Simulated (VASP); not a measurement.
# TiRh (P4/mmm) in VASP: further runs

Runs on TiRh. Level: r2SCAN. Tasks: single point.

Everything below comes from runs of VASP 6.6.1. Logs are shortened: lines on timing, memory, paths and dates and some standing lists are left out, and cuts for length are marked.

## (1) The cell of the first run

Symmetry: P4/mmm, No. 123, tetragonal system. Conventional cell: a = 3.219 Å, b = 3.219 Å, c = 2.887 Å, α = 90.00°, β = 90.00°, γ = 90.00°. Ti (site symmetry 4/mmm) has 8 Rh at 2.70 Å and 6 Ti at 2.89 to 3.22 Å within 3.6 Å. Within 3.6 Å of Rh (site symmetry 4/mmm) lie 8 Ti at 2.70 Å and 6 Rh at 2.89 to 3.22 Å.

## (2) Single point, r2SCAN

POSCAR reads:

```
TiRh
1.0
    3.2187254269      0.0000000000      0.0000000000
    0.0000000000      3.2187254269      0.0000000000
    0.0000000000      0.0000000000      2.8869424846
Ti Rh
1 1
Direct
    0.5000000000      0.5000000000      0.5000000000
    0.0000000000      0.0000000000      0.0000000000
```

INCAR.step1 reads:

```
PREC = Accurate ; ENCUT = 520
ISMEAR = 0 ; SIGMA = 0.15
LREAL = F ; LASPH = T
NELM = 60 ; NBANDS = 20
GGA = PE ; ALGO = Normal
EDIFF = 1E-4 ; LWAVE = T
LCHARG = F
```

INCAR.step2 reads:

```
PREC = Accurate ; ENCUT = 520
EDIFF = 1E-6 ; ISMEAR = 0
SIGMA = 0.15 ; LREAL = F
LASPH = T ; NELM = 60
ALGO = Normal ; ISIF = 2
LWAVE = F ; LCHARG = T
METAGGA = R2SCAN ; LMIXTAU = T
LELF = T ; LVHAR = T
NBANDS = 20 ; ISTART = 1
```

KPOINTS reads:

```
Automatic mesh
0
Gamma
  18 18 16
```

Potentials or basis: VASP PAW PBE potentials, release 64 (Ti_sv, Rh_pv).

Run with:

```sh
$ cat potpaw_PBE.64/Ti_sv/POTCAR potpaw_PBE.64/Rh_pv/POTCAR > POTCAR
$ cp INCAR.step1 INCAR
$ mpirun -np 1 vasp_std > vasp.out
$ cp INCAR.step2 INCAR
$ mpirun -np 1 vasp_std > vasp.out
```

OUTCAR:

```text
PREC = Accurate
   ENCUT = 520
   EDIFF = 1E-6
   ISMEAR = 0
   LREAL = F
   LASPH = T
   NELM = 60
   ISIF = 2
   METAGGA = R2SCAN
   ISTART = 1

 ion  position               nearest neighbor table
   1  0.500  0.500  0.500-   2 2.70   2 2.70   2 2.70   2 2.70   2 2.70   2 2.70   2 2.70   2 2.70

   2  0.000  0.000  0.000-   1 2.70   1 2.70   1 2.70   1 2.70   1 2.70   1 2.70   1 2.70   1 2.70

  LATTYP: Found a simple tetragonal cell.
 ALAT       =     3.2187254269
 C/A-ratio  =     0.8969210174

  Lattice vectors:

 A1 = (   3.2187254269,   0.0000000000,   0.0000000000)
 A2 = (   0.0000000000,   3.2187254269,   0.0000000000)
 A3 = (   0.0000000000,   0.0000000000,   2.8869424846)

Analysis of symmetry for initial positions (statically):
=====================================================================
 Subroutine PRICEL returns:
 Original cell was already a primitive cell.

 Routine SETGRP: Setting up the symmetry group for a
 simple tetragonal supercell.

 Subroutine GETGRP returns: Found 16 space group operations
 (whereof 16 operations were pure point group operations)
 out of a pool of 16 trial point group operations.

The static configuration has the point symmetry D_4h.

Analysis of symmetry for dynamics (positions and initial velocities):
=====================================================================
 Subroutine PRICEL returns:
 Original cell was already a primitive cell.

 Routine SETGRP: Setting up the symmetry group for a
 simple tetragonal supercell.

 Subroutine GETGRP returns: Found 16 space group operations
 (whereof 16 operations were pure point group operations)
 out of a pool of 16 trial point group operations.

The dynamic configuration has the point symmetry D_4h.

 Subroutine INISYM returns: Found 16 space group operations
 (whereof 16 operations are pure point group operations),
 and found     1 'primitive' translations

----------------------------------------------------------------------------------------

                                     Primitive cell

  volume of cell :      29.9093

  direct lattice vectors                    reciprocal lattice vectors
     3.218725427  0.000000000  0.000000000     0.310681984  0.000000000  0.000000000
     0.000000000  3.218725427  0.000000000     0.000000000  0.310681984  0.000000000
     0.000000000  0.000000000  2.886942485     0.000000000  0.000000000  0.346387226
[... 73 lines left out ...]
   NGXF,Y,Z  is equivalent  to a cutoff of  24.79, 24.79, 27.64 a.u.
 SYSTEM =  unknown system
   PREC   = accura    normal or accurate (medium, high low for compatibility)
   ISTART =      1    job   : 0-new  1-cont  2-samecut
   ICHARG =      0    charge: 1-file 2-atom 10-const
   ISPIN  =      1    spin polarized calculation?
   LNONCOLLINEAR =      F non collinear calculations
   LSORBIT =      F    spin-orbit coupling
   LASPH  =      T    aspherical Exc in radial PAW
   ENCUT  =  520.0 eV  38.22 Ry    6.18 a.u.   5.98  5.98  5.37*2*pi/ulx,y,z
   NELM   =     60;   NELMIN=  2; NELMDL=  0     # of ELM steps
   EDIFF  = 0.1E-05   stopping-criterion for ELM
   LREAL  =      F    real-space projection
[... 7 lines left out ...]
   TEBEG  =    0.0;   TEEND  =   0.0 temperature during run
   PSTRESS=    0.0 pullay stress
   NELECT =      27.0000    total number of electrons
   NUPDOWN=      -1.0000    fix difference up-down
   EMIN   =  10.00;   EMAX   =-10.00  energy-range for DOS
   EFERMI =   0.00;   METHOD = LEGACY
   ISMEAR =     0;   SIGMA  =   0.15  broadening in eV -4-tet -1-fermi 0-gaus
   EFERMI_NEDOS =   21; number of points for ismear=-14 and -15
   IALGO  =     38    algorithm
   IMIX   =      4    mixing-type and parameters
     AMIX     =   0.40;   BMIX     =  1.00
     AMIX_MAG =   1.60;   BMIX_MAG =  1.00
  volume/ion in A,a.u.               =      14.95       100.92
  Fermi-wavevector in a.u.,A,eV,Ry     =   1.582198  2.989920 34.060139  2.503350
  Thomas-Fermi vector in A             =   2.682157
   LORBIT       =      0    0 simple, 1 ext, 2 COOP (PROOUT), +10 PAW based schemes
   METAGGA = R2SCAN    functional components
   LHFCALC =     F    Hartree Fock is set to
   AEXX    =    0.0000 exact exchange contribution
   IVDW    =     0    specifies the selected vdW correction
   LEPSILON=     F    determine dielectric tensor
   LRPA    =     F    only Hartree local field effects (RPA)
 non-spin polarized calculation
 Gauss-broadening in eV      SIGMA  =   0.15
  energy-cutoff  :      520.00
  volume of cell :       29.91
 maximum number of plane-waves:       824
 NGX is ok and might be reduce to    24
   NGX = 11   NGY = 11   NGZ = 11

 number of electron      27.0000001 magnetization

 Free energy of the ion-electron system (eV)
  ---------------------------------------------------
  ext. energy  EPLUGINS =         0.00000000
  ---------------------------------------------------
  free energy    TOTEN  =       -38.65518025 eV

  energy without entropy =      -38.63058788  energy(sigma->0) =      -38.64288407

 E-fermi :  10.7045     XC(G=0): -13.9475

 val. band max:       10.7022098470   @ k =   0.5000   0.2778   0.0000
 cond. band min:      10.7048397677   @ k =   0.3889   0.2222   0.1250
 fundamental gap:      0.0026299207
 Fermi energy:        10.7045148786

 k-point     1 :       0.0000    0.0000    0.0000
  band No.  band energies     occupation
      1     -49.2184      2.00000
      2     -37.4736      2.00000
      3     -37.4736      2.00000
      4     -37.3922      2.00000
      5     -24.3349      2.00000
      6     -24.3349      2.00000
[... 541 lines left out ...]
     19      14.6624      0.00000
     20      21.7197      0.00000

 [... further k-points ...]

------------------------ aborting loop because EDIFF is reached ----------------------------------------

  FORCE on cell =-STRESS in cart. coord.  units (eV):
  Direction    XX          YY          ZZ          XY          YZ          ZX
  --------------------------------------------------------------------------------------
  -------------------------------------------------------------------------------------
  Total       -0.6769697     -0.6769697      0.5044733      0.0000000      0.0000000     -0.0000000
  in kB      -36.2638439    -36.2638439     27.0235742      0.0000000      0.0000000     -0.0000000
  external PRESSURE =     -15.1680379 kB  Pullay stress =       0.0000000 kB

 VOLUME and BASIS-vectors are now :
 -----------------------------------------------------------------------------
  energy-cutoff  :      520.00
  volume of cell :       29.91
      direct lattice vectors                 reciprocal lattice vectors
     3.218725427  0.000000000  0.000000000     0.310681984  0.000000000  0.000000000
     0.000000000  3.218725427  0.000000000     0.000000000  0.310681984  0.000000000
     0.000000000  0.000000000  2.886942485     0.000000000  0.000000000  0.346387226

 POSITION                                       TOTAL-FORCE (eV/Angst)
 -----------------------------------------------------------------------------------
      1.60936      1.60936      1.44347         0.000000      0.000000      0.000000
      0.00000      0.00000      0.00000         0.000000      0.000000      0.000000
 -----------------------------------------------------------------------------------
    total drift:                                0.000000      0.000000     -0.000000

  FREE ENERGIE OF THE ION-ELECTRON SYSTEM (eV)
  ---------------------------------------------------
  free  energy   TOTEN  =       -38.6551802453 eV

  energy  without entropy=      -38.6305878848  energy(sigma->0) =      -38.64288407
```

OSZICAR.step1:

```text
N       E                     dE             d eps       ncg     rms          rms(c)
DAV:   1     0.303095841563E+03    0.30310E+03   -0.15036E+04 19856   0.160E+03
DAV:   2     0.722866931545E+00   -0.30237E+03   -0.29382E+03 20580   0.477E+02
DAV:   3    -0.180757680259E+02   -0.18799E+02   -0.18485E+02 33292   0.110E+02
DAV:   4    -0.187398377962E+02   -0.66407E+00   -0.66211E+00 23536   0.159E+01
DAV:   5    -0.187600515072E+02   -0.20214E-01   -0.20212E-01 25740   0.233E+00    0.120E+01
DAV:   6    -0.180611425435E+02    0.69891E+00   -0.16189E+01 20720   0.320E+01    0.133E+01
DAV:   7    -0.168182157629E+02    0.12429E+01   -0.15338E+01 23164   0.253E+01    0.415E+00
DAV:   8    -0.165375105721E+02    0.28071E+00   -0.96309E-01 22728   0.807E+00    0.118E+00
DAV:   9    -0.165492986791E+02   -0.11788E-01   -0.89986E-02 24888   0.195E+00    0.839E-01
DAV:  10    -0.165441128306E+02    0.51858E-02   -0.30886E-02 22816   0.139E+00    0.152E-01
DAV:  11    -0.165443025077E+02   -0.18968E-03   -0.56320E-04 22556   0.245E-01    0.128E-01
DAV:  12    -0.165440523031E+02    0.25020E-03   -0.95853E-04 18196   0.188E-01    0.214E-02
DAV:  13    -0.165440522261E+02    0.77024E-07   -0.20573E-05 10552   0.483E-02
   1 F= -.16544052E+02 E0= -.16530610E+02  d E =-.268853E-01
```

It took 4.3 min on 1 thread of Intel Xeon 6975P-C (Granite Rapids), shared host; peak memory 0.39 GiB.

Results:

| Item | Value |
| --- | --- |
| Free energy | -38.6552 eV |
| Pressure | -1.5 GPa |
| Band gap on the k mesh | zero (an odd number of electrons rules out a gap without spin polarisation) |

Stress tensor (GPa, compression positive):
```
-3.63  0.00  0.00
 0.00 -3.63  0.00
 0.00  0.00  2.70
```

Levels at points of the mesh, in eV from the Fermi level:
```tsv
k point	band 11	band 12	band 13	band 14	band 15	band 16
(0.00, 0.00, 0.00)	-2.88	-2.03	-2.03	0.35	1.47	2.70
(0.50, 0.00, 0.00)	-2.88	-2.19	-1.52	-1.18	0.10	0.19
(0.50, 0.50, 0.00)	-3.00	-1.08	-0.66	0.16	0.16	0.57
(0.00, 0.00, 0.50)	-3.09	-3.09	-1.94	-0.68	0.05	0.05
(0.50, 0.00, 0.50)	-3.93	-0.84	0.76	1.06	1.08	1.65
(0.50, 0.50, 0.50)	-1.95	-1.95	-1.46	-0.93	-0.40	2.53
```

Caveat: the stress differs along the axes, from -4 to 3 GPa; the PAW data sets were made with another functional, which shifts forces and pressure a little.

(Continued in part 2 of 2.)
